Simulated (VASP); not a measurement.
# Si (Fd-3m) in VASP: a series of runs

One crystal, Si, is run at these levels: LDA; tasks: single point.

Everything below comes from runs of VASP 6.6.1. Logs are shortened: lines on timing, memory, paths and dates and some standing lists are left out, and cuts for length are marked.

### 1 The undisturbed crystal

It takes space group Fd-3m (No. 227, cubic). The conventional cell has a = 5.402 Å, b = 5.402 Å, c = 5.402 Å, α = 90.00°, β = 90.00°, γ = 90.00°. Si (site symmetry -43m) has 4 Si at 2.34 Å as nearest neighbours.

### 2 Single point, LDA (mode 4 frozen in at +0.000 Å, equal normal strain along x and y +0.0267)

Input file INCAR:

```
SYSTEM = Si
PREC = Accurate
ENCUT = 520
EDIFF = 1E-6
ISMEAR = 0
SIGMA = 0.05
LREAL = .False.
LASPH = .True.
NELM = 100
ALGO = Normal
ISIF = 2
LWAVE = .False.
LCHARG = .True.
GGA = CA
LELF = .True.
LVHAR = .True.
NBANDS = 11
```

Input file KPOINTS:

```
regular mesh
0
Gamma
  12 12 12
  0 0 0
```

Input file POSCAR:

```
Si
1.0
    0.0000000000      2.7730895811      2.7009735863
    2.7730895811      0.0000000000      2.7009735863
    2.7730895811      2.7730895811      0.0000000000
Si
2
Direct
    0.5000000000      0.5000000000      0.5000000000
    0.7500000000      0.7500000000      0.7500000000
```

Potentials or basis: VASP PAW LDA potentials, release 64 (Si).

Command:

```bash
cat potpaw_LDA.64/Si/POTCAR > POTCAR
mpirun -np 1 vasp_std > vasp.out
```

OUTCAR:

```text
SYSTEM = Si
   PREC = Accurate
   ENCUT = 520
   EDIFF = 1E-6
   ISMEAR = 0
   LREAL = .False.
   LASPH = .True.
   NELM = 100
   ISIF = 2
   GGA = CA

 ion  position               nearest neighbor table
   1  0.500  0.500  0.500-   2 2.38   2 2.38   2 2.38   2 2.38
   2  0.750  0.750  0.750-   1 2.38   1 2.38   1 2.38   1 2.38

  LATTYP: Found a body centered tetragonal cell.
 ALAT       =     3.9217408953
 C/A-ratio  =     1.3774360206

  Lattice vectors:

 A1 = (   0.0000000000,  -2.7730895811,  -2.7009735863)
 A2 = (   0.0000000000,   2.7730895811,  -2.7009735863)
 A3 = (   2.7730895811,   0.0000000000,   2.7009735863)

Analysis of symmetry for initial positions (statically):
=====================================================================
 Subroutine PRICEL returns:
 Original cell was already a primitive cell.

 Routine SETGRP: Setting up the symmetry group for a
 body centered tetragonal supercell.

 Subroutine GETGRP returns: Found 16 space group operations
 (whereof  8 operations were pure point group operations)
 out of a pool of 16 trial point group operations.

The static configuration has the point symmetry D_2d.
 The point group associated with its full space group is D_4h.

Analysis of symmetry for dynamics (positions and initial velocities):
=====================================================================
 Subroutine PRICEL returns:
 Original cell was already a primitive cell.

 Routine SETGRP: Setting up the symmetry group for a
 body centered tetragonal supercell.

 Subroutine GETGRP returns: Found 16 space group operations
 (whereof  8 operations were pure point group operations)
 out of a pool of 16 trial point group operations.

The dynamic configuration has the point symmetry D_2d.
 The point group associated with its full space group is D_4h.

 Subroutine INISYM returns: Found 16 space group operations
 (whereof  8 operations are pure point group operations),
 and found     1 'primitive' translations

----------------------------------------------------------------------------------------

                                     Primitive cell

  volume of cell :      41.5411

  direct lattice vectors                    reciprocal lattice vectors
     0.000000000  2.773089581  2.700973586    -0.180304309  0.180304309  0.185118434
     2.773089581  0.000000000  2.700973586     0.180304309 -0.180304309  0.185118434
     2.773089581  2.773089581  0.000000000     0.180304309  0.180304309 -0.185118434

  length of vectors
[... 93 lines left out ...]
   NELECT =       8.0000    total number of electrons
   NUPDOWN=      -1.0000    fix difference up-down
   EMIN   =  10.00;   EMAX   =-10.00  energy-range for DOS
   EFERMI =   0.00;   METHOD = LEGACY
   ISMEAR =     0;   SIGMA  =   0.05  broadening in eV -4-tet -1-fermi 0-gaus
   EFERMI_NEDOS =   21; number of points for ismear=-14 and -15
   IALGO  =     38    algorithm
   IMIX   =      4    mixing-type and parameters
     AMIX     =   0.40;   BMIX     =  1.00
     AMIX_MAG =   1.60;   BMIX_MAG =  1.00
  volume/ion in A,a.u.               =      20.77       140.17
  Fermi-wavevector in a.u.,A,eV,Ry     =   0.945392  1.786533 12.160436  0.893767
  Thomas-Fermi vector in A             =   2.073290
   LORBIT       =      0    0 simple, 1 ext, 2 COOP (PROOUT), +10 PAW based schemes
   GGA     = CA    functional components
   LHFCALC =     F    Hartree Fock is set to
   AEXX    =    0.0000 exact exchange contribution
   IVDW    =     0    specifies the selected vdW correction
   LEPSILON=     F    determine dielectric tensor
   LRPA    =     F    only Hartree local field effects (RPA)
 non-spin polarized calculation
 Gauss-broadening in eV      SIGMA  =   0.05
  energy-cutoff  :      520.00
  volume of cell :       41.54
 maximum number of plane-waves:      1134
 NGX is ok and might be reduce to    30
   NGX = 15   NGY = 15   NGZ = 15

 number of electron       8.0000001 magnetization

 Free energy of the ion-electron system (eV)
  ---------------------------------------------------
  ext. energy  EPLUGINS =         0.00000000
  ---------------------------------------------------
  free energy    TOTEN  =       -11.88317054 eV

  energy without entropy =      -11.88317049  energy(sigma->0) =      -11.88317052

 E-fermi :   5.6456     XC(G=0):  -9.4688

 val. band max:        5.5191832538   @ k =   0.0000   0.0000   0.0000
 cond. band min:       5.7782262570   @ k =   0.4167   0.4167   0.0000
 fundamental gap:      0.2590430032
 Fermi energy:         5.6455674839

 k-point     1 :       0.0000    0.0000    0.0000
  band No.  band energies     occupation
      1      -6.3085      2.00000
      2       5.3438      2.00000
      3       5.3438      2.00000
      4       5.5192      1.99965
      5       7.8475      0.00000
      6       7.9446      0.00000
      7       7.9446      0.00000
      8       8.1874      0.00000
      9      12.8782      0.00000
     10      12.9261      0.00000
     11      13.3312      0.00000
[... 309 lines left out ...]
 k-point    24 :      -0.4167    0.1667    0.0000
  band No.  band energies     occupation
      1      -3.7983      2.00000
      2      -1.2138      2.00000
      3       2.5869      2.00000
      4       3.7342      2.00000
      5       7.3302      0.00000
      6       9.4283      0.00000
      7       9.6528      0.00000
      8      12.9043      0.00000
      9      13.7129      0.00000
     10      14.0968      0.00000
     11      16.3699      0.00000

 [... further k-points ...]

------------------------ aborting loop because EDIFF is reached ----------------------------------------

  FORCE on cell =-STRESS in cart. coord.  units (eV):
  Direction    XX          YY          ZZ          XY          YZ          ZX
  --------------------------------------------------------------------------------------
  -------------------------------------------------------------------------------------
  Total       -1.3834165     -1.3834165     -0.7559396      0.0000000      0.0000000      0.0000000
  in kB      -53.3562635    -53.3562635    -29.1554346      0.0000000      0.0000000      0.0000000
  external PRESSURE =     -45.2893206 kB  Pullay stress =       0.0000000 kB

 VOLUME and BASIS-vectors are now :
 -----------------------------------------------------------------------------
  energy-cutoff  :      520.00
  volume of cell :       41.54
      direct lattice vectors                 reciprocal lattice vectors
     0.000000000  2.773089581  2.700973586    -0.180304309  0.180304309  0.185118434
     2.773089581  0.000000000  2.700973586     0.180304309 -0.180304309  0.185118434
     2.773089581  2.773089581  0.000000000     0.180304309  0.180304309 -0.185118434

 POSITION                                       TOTAL-FORCE (eV/Angst)
 -----------------------------------------------------------------------------------
      2.77309      2.77309      2.70097        -0.000000     -0.000000     -0.000000
      4.15963      4.15963      4.05146         0.000000      0.000000      0.000000
 -----------------------------------------------------------------------------------
    total drift:                                0.000000     -0.000000     -0.000000

  FREE ENERGIE OF THE ION-ELECTRON SYSTEM (eV)
  ---------------------------------------------------
  free  energy   TOTEN  =       -11.8831705444 eV

  energy  without entropy=      -11.8831704884  energy(sigma->0) =      -11.88317052
```

stdout:

```text
POSCAR found type information on POSCAR Si
 POSCAR found :  1 types and       2 ions
 scaLAPACK will be used
 LDA part: xc-table for (Slater(with rela. corr.)+CA(PZ))
 , standard interpolation
 POSCAR, INCAR and KPOINTS ok, starting setup
 FFT: planning ... GRIDC
 FFT: planning ... GRID_SOFT
 FFT: planning ... GRID
 WAVECAR not read
 entering main loop
```

Run time: 90 s. Hardware: 1 thread of Intel Xeon Platinum 8259CL at 2.50GHz (Skylake/Cascade Lake), shared host; peak memory 0.17 GiB.

Results:

```yaml
Free_energy: -11.8832 eV
Pressure: -4.5 GPa
Band_gap_on_the_k_mesh: 0.26 eV, indirect (least direct gap 2.32 eV)
```

Stress tensor (GPa, compression positive):
```
-5.34  0.00  0.00
 0.00 -5.34  0.00
 0.00  0.00 -2.92
```

### 3 Single point, LDA (mode 4 frozen in at +0.000 Å, equal normal strain along x and y +0.0400)

Input file INCAR:

```
PREC = Accurate
ENCUT = 520
EDIFF = 1E-6
ISMEAR = 0
SIGMA = 0.05
LREAL = False
LASPH = True
NELM = 100
ALGO = Normal
ISIF = 2
LWAVE = False
LCHARG = False
NBANDS = 11
```

Input file KPOINTS:

```
Automatic mesh
0
Gamma
  12 12 12
```

Input file POSCAR:

```
Si
1.0
    0.0000000000      2.8090125298      2.7009735863
    2.8090125298      0.0000000000      2.7009735863
    2.8090125298      2.8090125298      0.0000000000
Si
2
Direct
    0.5000000000      0.5000000000      0.5000000000
    0.7500000000      0.7500000000      0.7500000000
```

Potentials or basis: VASP PAW LDA potentials, release 64 (Si).

Command:

```bash
cat potpaw_LDA.64/Si/POTCAR > POTCAR
mpirun -np 1 vasp_std > vasp.out
```

OUTCAR:

```text
PREC = Accurate
   ENCUT = 520
   EDIFF = 1E-6
   ISMEAR = 0
   LREAL = False
   LASPH = True
   NELM = 100
   ISIF = 2

 ion  position               nearest neighbor table
   1  0.500  0.500  0.500-   2 2.40   2 2.40   2 2.40   2 2.40
   2  0.750  0.750  0.750-   1 2.40   1 2.40   1 2.40   1 2.40

  LATTYP: Found a body centered tetragonal cell.
 ALAT       =     3.9725436165
 C/A-ratio  =     1.3598207330

  Lattice vectors:

 A1 = (   0.0000000000,  -2.8090125298,  -2.7009735863)
 A2 = (   0.0000000000,   2.8090125298,  -2.7009735863)
 A3 = (   2.8090125298,   0.0000000000,   2.7009735863)

Analysis of symmetry for initial positions (statically):
=====================================================================
 Subroutine PRICEL returns:
 Original cell was already a primitive cell.

 Routine SETGRP: Setting up the symmetry group for a
 body centered tetragonal supercell.

 Subroutine GETGRP returns: Found 16 space group operations
 (whereof  8 operations were pure point group operations)
 out of a pool of 16 trial point group operations.

The static configuration has the point symmetry D_2d.
 The point group associated with its full space group is D_4h.

Analysis of symmetry for dynamics (positions and initial velocities):
=====================================================================
 Subroutine PRICEL returns:
 Original cell was already a primitive cell.

 Routine SETGRP: Setting up the symmetry group for a
 body centered tetragonal supercell.

 Subroutine GETGRP returns: Found 16 space group operations
 (whereof  8 operations were pure point group operations)
 out of a pool of 16 trial point group operations.

The dynamic configuration has the point symmetry D_2d.
 The point group associated with its full space group is D_4h.

 Subroutine INISYM returns: Found 16 space group operations
 (whereof  8 operations are pure point group operations),
 and found     1 'primitive' translations

[... 120 lines left out ...]
   LHFCALC =     F    Hartree Fock is set to
   AEXX    =    0.0000 exact exchange contribution
   IVDW    =     0    specifies the selected vdW correction
   LEPSILON=     F    determine dielectric tensor
   LRPA    =     F    only Hartree local field effects (RPA)
 non-spin polarized calculation
 Gauss-broadening in eV      SIGMA  =   0.05
  energy-cutoff  :      520.00
  volume of cell :       42.62
 maximum number of plane-waves:      1178
 NGX is ok and might be reduce to    30
   NGX = 15   NGY = 15   NGZ = 15

 number of electron       8.0000000 magnetization

 Free energy of the ion-electron system (eV)
  ---------------------------------------------------
  ext. energy  EPLUGINS =         0.00000000
  ---------------------------------------------------
  free energy    TOTEN  =       -11.83947084 eV

  energy without entropy =      -11.83946868  energy(sigma->0) =      -11.83946976

 E-fermi :   5.4056     XC(G=0):  -9.3741

 val. band max:        5.3225322236   @ k =   0.0000   0.0000   0.0000
 cond. band min:       5.4973740612   @ k =   0.4167   0.4167   0.0000
 fundamental gap:      0.1748418376
 Fermi energy:         5.4055737457

 k-point     1 :       0.0000    0.0000    0.0000
  band No.  band energies     occupation
      1      -6.3900      2.00000
      2       5.0684      2.00000
      3       5.0684      2.00000
      4       5.3225      1.98116
      5       7.5555      0.00000
      6       7.6448      0.00000
      7       7.7023      0.00000
      8       7.7023      0.00000
      9      12.5085      0.00000
     10      12.5720      0.00000
     11      13.1589      0.00000
[... 309 lines left out ...]
 k-point    24 :      -0.4167    0.1667    0.0000
  band No.  band energies     occupation
      1      -3.9471      2.00000
      2      -1.3586      2.00000
      3       2.4423      2.00000
      4       3.4636      2.00000
      5       6.9926      0.00000
      6       9.1782      0.00000
      7       9.3542      0.00000
      8      12.4434      0.00000
      9      13.3786      0.00000
     10      13.8095      0.00000
     11      16.0650      0.00000

 [... further k-points ...]

------------------------ aborting loop because EDIFF is reached ----------------------------------------

  FORCE on cell =-STRESS in cart. coord.  units (eV):
  Direction    XX          YY          ZZ          XY          YZ          ZX
  --------------------------------------------------------------------------------------
  -------------------------------------------------------------------------------------
  Total       -2.0131730     -2.0131730     -1.0818296      0.0000000      0.0000000      0.0000000
  in kB      -75.6717868    -75.6717868    -40.6641552      0.0000000      0.0000000      0.0000000
  external PRESSURE =     -64.0025762 kB  Pullay stress =       0.0000000 kB

 VOLUME and BASIS-vectors are now :
 -----------------------------------------------------------------------------
  energy-cutoff  :      520.00
  volume of cell :       42.62
      direct lattice vectors                 reciprocal lattice vectors
     0.000000000  2.809012530  2.700973586    -0.177998494  0.177998494  0.185118434
     2.809012530  0.000000000  2.700973586     0.177998494 -0.177998494  0.185118434
     2.809012530  2.809012530  0.000000000     0.177998494  0.177998494 -0.185118434

 POSITION                                       TOTAL-FORCE (eV/Angst)
 -----------------------------------------------------------------------------------
      2.80901      2.80901      2.70097        -0.000000      0.000000     -0.000000
      4.21352      4.21352      4.05146         0.000000     -0.000000      0.000000
 -----------------------------------------------------------------------------------
    total drift:                                0.000000     -0.000000     -0.000000

  FREE ENERGIE OF THE ION-ELECTRON SYSTEM (eV)
  ---------------------------------------------------
  free  energy   TOTEN  =       -11.8394708351 eV

  energy  without entropy=      -11.8394686784  energy(sigma->0) =      -11.83946976
```

stdout:

```text
POSCAR found type information on POSCAR Si
 POSCAR found :  1 types and       2 ions
 scaLAPACK will be used
 LDA part: xc-table for (Slater(with rela. corr.)+CA(PZ))
 , standard interpolation
 POSCAR, INCAR and KPOINTS ok, starting setup
 FFT: planning ... GRIDC
 FFT: planning ... GRID_SOFT
 FFT: planning ... GRID
 WAVECAR not read
 entering main loop
```

Run time: 83 s. Hardware: 1 thread of Intel Xeon Platinum 8259CL at 2.50GHz (Skylake/Cascade Lake), shared host; peak memory 0.18 GiB.

What came out:

| Property | Result |
| --- | --- |
| Free energy | -11.8395 eV |
| Pressure | -6.4 GPa |
| Band gap on the k mesh | 0.17 eV, indirect (least direct gap 2.13 eV) |

### 4 Single point, LDA (mode 4 frozen in at -0.036 Å, equal normal strain along x and y +0.0000)

Input file INCAR:

```
SYSTEM = Si
ALGO     = Normal         ! electronic algorithm
EDIFF    = 1E-6           ! SCF threshold, eV
ENCUT    = 520            ! plane-wave cutoff, eV
ISIF     = 2              ! what is computed and relaxed
ISMEAR   = 0              ! smearing method
LASPH    = .True.         ! aspherical terms in the spheres
LCHARG   = .False.        ! write CHGCAR
LREAL    = .False.        ! projectors in reciprocal space
LWAVE    = .False.        ! write WAVECAR
NBANDS   = 11             ! bands
NELM     = 80             ! most SCF steps
PREC     = Accurate       ! precision mode
SIGMA    = 0.05           ! smearing width, eV
```

Input file KPOINTS:

```
k-points
0
Gamma
  12 12 12
  0 0 0
```

Input file POSCAR:

```
Si
1.0
    0.0000000000      2.7009735863      2.7009735863
    2.7009735863      0.0000000000      2.7009735863
    2.7009735863      2.7009735863      0.0000000000
Si
2
Direct
    0.5066642636      0.4933357364      0.4933357364
    0.7433357364      0.7566642636      0.7566642636
```

Command:

```bash
cat potpaw_LDA.64/Si/POTCAR > POTCAR
mpirun -np 1 vasp_std > vasp.out
```

Wall time 1.8 min (1 thread of Intel Xeon Platinum 8259CL at 2.50GHz (Skylake/Cascade Lake), shared host); peak memory 0.2 GiB.

Results (log left out):

* Free energy: -11.8846 eV
* Pressure: 0.2 GPa
* Largest force: 0.971 eV/Å
* Band gap on the k mesh: 0.05 eV, indirect (least direct gap 1.98 eV)

Forces on the atoms (eV/Å):
```
Si   0.971  0.000  0.000
Si  -0.971  0.000  0.000
```

Stress tensor (GPa, compression positive):
```
-0.01  0.00  0.00
 0.00  0.36 -2.94
 0.00 -2.94  0.36
```

Levels at points of the mesh, in eV from the valence-band top:
| k point | band 2 | band 3 | band 4 | band 5 | band 6 | band 7 |
| --- | --- | --- | --- | --- | --- | --- |
| (0.00, 0.00, 0.00) | -0.69 | -0.34 | 0.00 | 1.98 | 2.16 | 2.39 |
| (0.50, 0.00, 0.00) | -7.25 | -1.79 | -1.40 | 1.09 | 2.65 | 3.08 |
| (0.00, 0.50, 0.00) | -7.59 | -1.69 | -1.34 | 1.17 | 2.78 | 3.22 |
| (0.50, 0.50, 0.00) | -8.22 | -3.23 | -3.23 | 0.22 | 0.22 | 9.78 |
| (0.00, 0.50, 0.50) | -7.99 | -3.37 | -3.13 | 0.05 | 0.39 | 9.71 |

### 5 Summary

| cell | gap on the mesh (eV) | pressure (GPa) |
| --- | --- | --- |
| mode 4 frozen in at +0.000 Å, equal normal strain along x and y +0.0267 | 0.26 | -4.5 |
| mode 4 frozen in at +0.000 Å, equal normal strain along x and y +0.0400 | 0.17 | -6.4 |
| mode 4 frozen in at -0.036 Å, equal normal strain along x and y +0.0000 | 0.05 | 0.2 |

Alike in all rows: task single point; level LDA; potentials or basis VASP PAW LDA potentials, release 64 (Si); no spin polarisation; k mesh 12 × 12 × 12; cutoff (eV) 520; smearing gaussian 0.05 eV.

Total energies depend on the potentials used, so only differences within one code and one set of settings carry meaning.
